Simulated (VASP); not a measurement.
Input of a VASP 6.6.1 run:

File INCAR:

```
SYSTEM = Li2Pd
ALGO = Fast
EDIFF = 1E-7
ENCUT = 520
GGA = PE
ISIF = 2
ISMEAR = 0
LASPH = .TRUE.
LCHARG = .FALSE.
LREAL = .FALSE.
LWAVE = .FALSE.
NBANDS = 15
NELM = 80
PREC = Accurate
SIGMA = 0.15
```

The input KPOINTS:

```
k-points
0
G
  12 12 14
  0 0 0
```

POSCAR

```
Li2Pd
1.0
    4.2511033957      0.0000000000     -0.1700441358
   -2.1255516979      3.6815635348      0.0850220679
   -0.1082863533      0.0000000000      2.5176577138
Li Pd
2 1
Direct
    0.3333333333      0.6666666667      0.5000000000
    0.6666666667      0.3333333333      0.5000000000
    0.0000000000      0.0000000000      0.0000000000
```

Potentials or basis: VASP PAW PBE potentials, release 64 (Li_sv, Pd).

Run with:

```sh
$ cat potpaw_PBE.64/Li_sv/POTCAR potpaw_PBE.64/Pd/POTCAR > POTCAR
$ mpirun -np 1 vasp_std > vasp.out
```

**Question.** What does it give for the band gap on the k mesh?

**Answer.** None (metal or under the smearing width).

**Question.** Predict the largest force.

**Answer.** 0.017 eV/Å.

Forces on the atoms (eV/Å):
```
Li   0.000 -0.017  0.000
Li   0.000  0.017  0.000
Pd   0.000  0.000  0.000
```

Run time: the PBE single point behind this (3 atoms in its input) needed 7.1 min of wall time on one MPI rank of Intel Xeon Platinum 8375C (Ice Lake). The host was shared with other jobs.
